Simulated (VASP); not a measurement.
# ThP (Fm-3m) in VASP: a series of runs

Runs on ThP. Level: LDA. Tasks: single point.

Program: VASP 6.6.1. These are calculated values, not measurements. Logs are shortened: lines on timing, memory, paths and dates and some standing lists are left out, and cuts for length are marked.

## Step 1: The structure

Symmetry: Fm-3m, No. 225, cubic system. The conventional cell has a = 5.824 Å, b = 5.824 Å, c = 5.824 Å, α = 90.00°, β = 90.00°, γ = 90.00°. Around Th (site symmetry m-3m) lie 6 P at 2.91 Å. P (site symmetry m-3m) is surrounded by 6 Th at 2.91 Å.

## Step 2: Single point, LDA

File INCAR:

```
PREC = Accurate
ENCUT = 1400
EDIFF = 1E-8
ISMEAR = 0
SIGMA = 0.02
LREAL = False
LASPH = True
NELM = 100
ALGO = Normal
ISIF = 2
LWAVE = False
LCHARG = False
GGA = CA
ADDGRID = False
```

File KPOINTS:

```
Automatic mesh
0
Gamma
  8 8 8
```

File POSCAR:

```
ThP
1.0
    0.0000000000      2.9120000000      2.9120000000
    2.9120000000      0.0000000000      2.9120000000
    2.9120000000      2.9120000000      0.0000000000
Th P
1 1
Direct
    0.5000000000      0.5000000000      0.5000000000
    0.0000000000      0.0000000000      0.0000000000
```

Potentials or basis: VASP PAW LDA potentials, release 64 (Th, P_h).

Run with:

```console
$ cat potpaw_LDA.64/Th/POTCAR potpaw_LDA.64/P_h/POTCAR > POTCAR
$ mpirun -np 1 vasp_std > vasp.out
```

OUTCAR:

```text
PREC = Accurate
   ENCUT = 1400
   EDIFF = 1E-8
   ISMEAR = 0
   LREAL = False
   LASPH = True
   NELM = 100
   ISIF = 2
   GGA = CA

 ion  position               nearest neighbor table
   1  0.500  0.500  0.500-   2 2.91   2 2.91   2 2.91   2 2.91   2 2.91   2 2.91
   2  0.000  0.000  0.000-   1 2.91   1 2.91   1 2.91   1 2.91   1 2.91   1 2.91

  LATTYP: Found a face centered cubic cell.
 ALAT       =     5.8240000000

  Lattice vectors:

 A1 = (   0.0000000000,   2.9120000000,   2.9120000000)
 A2 = (   2.9120000000,   0.0000000000,   2.9120000000)
 A3 = (   2.9120000000,   2.9120000000,   0.0000000000)

Analysis of symmetry for initial positions (statically):
=====================================================================
 Subroutine PRICEL returns:
 Original cell was already a primitive cell.

 Routine SETGRP: Setting up the symmetry group for a
 face centered cubic supercell.

 Subroutine GETGRP returns: Found 48 space group operations
 (whereof 48 operations were pure point group operations)
 out of a pool of 48 trial point group operations.

The static configuration has the point symmetry O_h .

Analysis of symmetry for dynamics (positions and initial velocities):
=====================================================================
 Subroutine PRICEL returns:
 Original cell was already a primitive cell.

 Routine SETGRP: Setting up the symmetry group for a
 face centered cubic supercell.

 Subroutine GETGRP returns: Found 48 space group operations
 (whereof 48 operations were pure point group operations)
 out of a pool of 48 trial point group operations.

The dynamic configuration has the point symmetry O_h .

 Subroutine INISYM returns: Found 48 space group operations
 (whereof 48 operations are pure point group operations),
 and found     1 'primitive' translations

----------------------------------------------------------------------------------------

                                     Primitive cell

  volume of cell :      49.3860

  direct lattice vectors                    reciprocal lattice vectors
     0.000000000  2.912000000  2.912000000    -0.171703297  0.171703297  0.171703297
     2.912000000  0.000000000  2.912000000     0.171703297 -0.171703297  0.171703297
     2.912000000  2.912000000  0.000000000     0.171703297  0.171703297 -0.171703297

  length of vectors
     4.118189894  4.118189894  4.118189894     0.297398834  0.297398834  0.297398834

  position of ions in fractional coordinates (direct lattice)
     0.500000000  0.500000000  0.500000000
     0.000000000  0.000000000  0.000000000

  ion indices of the primitive-cell ions
   primitive index   ion index
                 1           1
                 2           2

----------------------------------------------------------------------------------------

 KPOINTS: Automatic mesh

Automatic generation of k-mesh.
 Grid dimensions read from file:
 generate k-points for:    8    8    8

 Generating k-lattice:

  Cartesian coordinates                     Fractional coordinates (reciprocal lattice)
    -0.021462912  0.021462912  0.021462912     0.125000000  0.000000000  0.000000000
     0.021462912 -0.021462912  0.021462912     0.000000000  0.125000000  0.000000000
     0.021462912  0.021462912 -0.021462912     0.000000000  0.000000000  0.125000000

  Length of vectors
     0.037174854  0.037174854  0.037174854

  Shift w.r.t. Gamma in fractional coordinates (k-lattice)
     0.000000000  0.000000000  0.000000000

 Subroutine IBZKPT returns following result:
 ===========================================

 Found     29 irreducible k-points:

 Following reciprocal coordinates:
            Coordinates               Weight
  0.000000  0.000000  0.000000      1.000000
  0.125000  0.000000  0.000000      8.000000
  0.250000  0.000000  0.000000      8.000000
  0.375000  0.000000  0.000000      8.000000
  0.500000  0.000000  0.000000      4.000000
  0.125000  0.125000  0.000000      6.000000
[... 16 lines left out ...]
  0.500000  0.250000  0.125000     48.000000
 -0.375000  0.250000  0.125000     24.000000
 [... further k-points ...]
   k-points           NKPTS =     29   k-points in BZ     NKDIM =     29   number of bands    NBANDS=     12
   number of dos      NEDOS =    301   number of ions     NIONS =      2
   total plane-waves  NPLWV = 125000
   dimension x,y,z NGX =    50 NGY =   50 NGZ =   50
   dimension x,y,z NGXF=   100 NGYF=  100 NGZF=  100
   ions per type =               1   1
   NGX,Y,Z   is equivalent  to a cutoff of  20.18, 20.18, 20.18 a.u.
   NGXF,Y,Z  is equivalent  to a cutoff of  40.37, 40.37, 40.37 a.u.
 SYSTEM =  unknown system
   PREC   = accura    normal or accurate (medium, high low for compatibility)
   ISTART =      0    job   : 0-new  1-cont  2-samecut
   ICHARG =      2    charge: 1-file 2-atom 10-const
   ISPIN  =      1    spin polarized calculation?
   LNONCOLLINEAR =      F non collinear calculations
   LSORBIT =      F    spin-orbit coupling
   LASPH  =      T    aspherical Exc in radial PAW
   ENCUT  = 1400.0 eV 102.90 Ry   10.14 a.u.  12.56 12.56 12.56*2*pi/ulx,y,z
   NELM   =    100;   NELMIN=  2; NELMDL= -5     # of ELM steps
   EDIFF  = 0.1E-07   stopping-criterion for ELM
   LREAL  =      F    real-space projection
   EDIFFG = 0.1E-06   stopping-criterion for IOM
   NSW    =      0    number of steps for IOM
   IBRION =     -1    ionic relax: 0-MD 1-quasi-New 2-CG
   NFREE  =      0    steps in history (QN), initial steepest desc. (CG)
   ISIF   =      2    stress and relaxation
   ISYM   =      2    0-nonsym 1-usesym 2-fastsym
   POTIM  = 0.5000    time-step for ionic-motion
   TEBEG  =    0.0;   TEEND  =   0.0 temperature during run
   PSTRESS=    0.0 pullay stress
   NELECT =      17.0000    total number of electrons
   NUPDOWN=      -1.0000    fix difference up-down
   EMIN   =  10.00;   EMAX   =-10.00  energy-range for DOS
   EFERMI =   0.00;   METHOD = LEGACY
   ISMEAR =     0;   SIGMA  =   0.02  broadening in eV -4-tet -1-fermi 0-gaus
   EFERMI_NEDOS =   21; number of points for ismear=-14 and -15
   IALGO  =     38    algorithm
   IMIX   =      4    mixing-type and parameters
     AMIX     =   0.40;   BMIX     =  1.00
     AMIX_MAG =   1.60;   BMIX_MAG =  1.00
  volume/ion in A,a.u.               =      24.69       166.64
  Fermi-wavevector in a.u.,A,eV,Ry     =   1.147334  2.168146 17.910366  1.316375
  Thomas-Fermi vector in A             =   2.284014
   LORBIT       =      0    0 simple, 1 ext, 2 COOP (PROOUT), +10 PAW based schemes
   GGA     = CA    functional components
   LHFCALC =     F    Hartree Fock is set to
   AEXX    =    0.0000 exact exchange contribution
   IVDW    =     0    specifies the selected vdW correction
   LEPSILON=     F    determine dielectric tensor
   LRPA    =     F    only Hartree local field effects (RPA)
 non-spin polarized calculation
 Gauss-broadening in eV      SIGMA  =   0.02
  energy-cutoff  :     1400.00
  volume of cell :       49.39
 maximum number of plane-waves:      5961
   NGX = 25   NGY = 25   NGZ = 25

 number of electron      17.0000000 magnetization

 Free energy of the ion-electron system (eV)
  ---------------------------------------------------
  ext. energy  EPLUGINS =         0.00000000
  ---------------------------------------------------
  free energy    TOTEN  =       -17.34408062 eV

  energy without entropy =      -17.34359437  energy(sigma->0) =      -17.34383750

 E-fermi :   7.5535     XC(G=0): -10.8791

 val. band max:        7.5388211822   @ k =   0.3750   0.1250   0.0000
 cond. band min:       7.6320608083   @ k =  -0.1250   0.1250   0.0000
 fundamental gap:      0.0932396261
 Fermi energy:         7.5535252155

 k-point     1 :       0.0000    0.0000    0.0000
  band No.  band energies     occupation
      1     -31.8017      2.00000
      2      -9.5539      2.00000
      3      -9.5539      2.00000
      4      -9.5539      2.00000
      5      -3.3725      2.00000
      6       5.9890      2.00000
      7       5.9890      2.00000
      8       5.9890      2.00000
      9       7.7546      0.00000
     10       7.7546      0.00000
     11       7.7546      0.00000
     12       8.8970      0.00000

 k-point     2 :       0.1250    0.0000    0.0000
  band No.  band energies     occupation
      1     -31.7953      2.00000
      2      -9.7400      2.00000
      3      -9.5663      2.00000
      4      -9.5663      2.00000
      5      -3.0490      2.00000
      6       5.2788      2.00000
      7       5.5740      2.00000
      8       5.5740      2.00000
      9       7.6416      0.00000
     10       7.9725      0.00000
     11       7.9725      0.00000
     12       9.2568      0.00000

 k-point     3 :       0.2500    0.0000    0.0000
  band No.  band energies     occupation
      1     -31.7799      2.00000
      2     -10.1377      2.00000
      3      -9.5960      2.00000
      4      -9.5960      2.00000
      5      -2.2775      2.00000
      6       4.0131      2.00000
      7       4.8834      2.00000
      8       4.8834      2.00000
      9       7.7406      0.00000
     10       8.4856      0.00000
     11       8.4856      0.00000
     12       9.6954      0.00000
[... 286 lines left out ...]
 k-point    23 :       0.5000    0.2500    0.1250
  band No.  band energies     occupation
      1     -31.7561      2.00000
      2     -10.3661      2.00000
      3      -9.8653      2.00000
      4      -9.6962      2.00000
      5      -1.7985      2.00000
      6       3.4026      2.00000
      7       4.6163      2.00000
      8       5.1538      2.00000
      9       7.6978      0.00000
     10       9.1281      0.00000
     11       9.2396      0.00000
     12       9.6117      0.00000

 k-point    24 :      -0.3750    0.2500    0.1250
  band No.  band energies     occupation
      1     -31.7510      2.00000
      2     -10.4374      2.00000
      3      -9.8870      2.00000
      4      -9.7273      2.00000
      5      -1.6760      2.00000
      6       3.3047      2.00000
      7       4.6840      2.00000
      8       4.9256      2.00000
      9       8.3426      0.00000
     10       8.5872      0.00000
     11       9.3667      0.00000
     12       9.7421      0.00000

 [... further k-points ...]

------------------------ aborting loop because EDIFF is reached ----------------------------------------

  FORCE on cell =-STRESS in cart. coord.  units (eV):
  Direction    XX          YY          ZZ          XY          YZ          ZX
  --------------------------------------------------------------------------------------
  -------------------------------------------------------------------------------------
  Total       -0.8399264     -0.8399264     -0.8399264      0.0000000      0.0000000      0.0000000
  in kB      -27.2488188    -27.2488188    -27.2488188      0.0000000      0.0000000      0.0000000
  external PRESSURE =     -27.2488188 kB  Pullay stress =       0.0000000 kB

 VOLUME and BASIS-vectors are now :
 -----------------------------------------------------------------------------
  energy-cutoff  :     1400.00
  volume of cell :       49.39
      direct lattice vectors                 reciprocal lattice vectors
     0.000000000  2.912000000  2.912000000    -0.171703297  0.171703297  0.171703297
     2.912000000  0.000000000  2.912000000     0.171703297 -0.171703297  0.171703297
     2.912000000  2.912000000  0.000000000     0.171703297  0.171703297 -0.171703297

 POSITION                                       TOTAL-FORCE (eV/Angst)
 -----------------------------------------------------------------------------------
      2.91200      2.91200      2.91200        -0.000000     -0.000000      0.000000
      0.00000      0.00000      0.00000         0.000000      0.000000     -0.000000
 -----------------------------------------------------------------------------------
    total drift:                                0.000000      0.000000      0.000000

  FREE ENERGIE OF THE ION-ELECTRON SYSTEM (eV)
  ---------------------------------------------------
  free  energy   TOTEN  =       -17.3440806228 eV

  energy  without entropy=      -17.3435943736  energy(sigma->0) =      -17.34383750
```

Wall time 60 s (1 thread of Intel Xeon 6975P-C (Granite Rapids), shared host); peak memory 0.38 GiB.

Results:

```yaml
Free_energy: -17.3441 eV
Pressure: -2.7 GPa
Band_gap_on_the_k_mesh: none (metal or under the smearing width)
```

Caveat: spin-orbit coupling is left out, which moves the levels of the heavy elements.

(Part 1 of 2 ends here.)
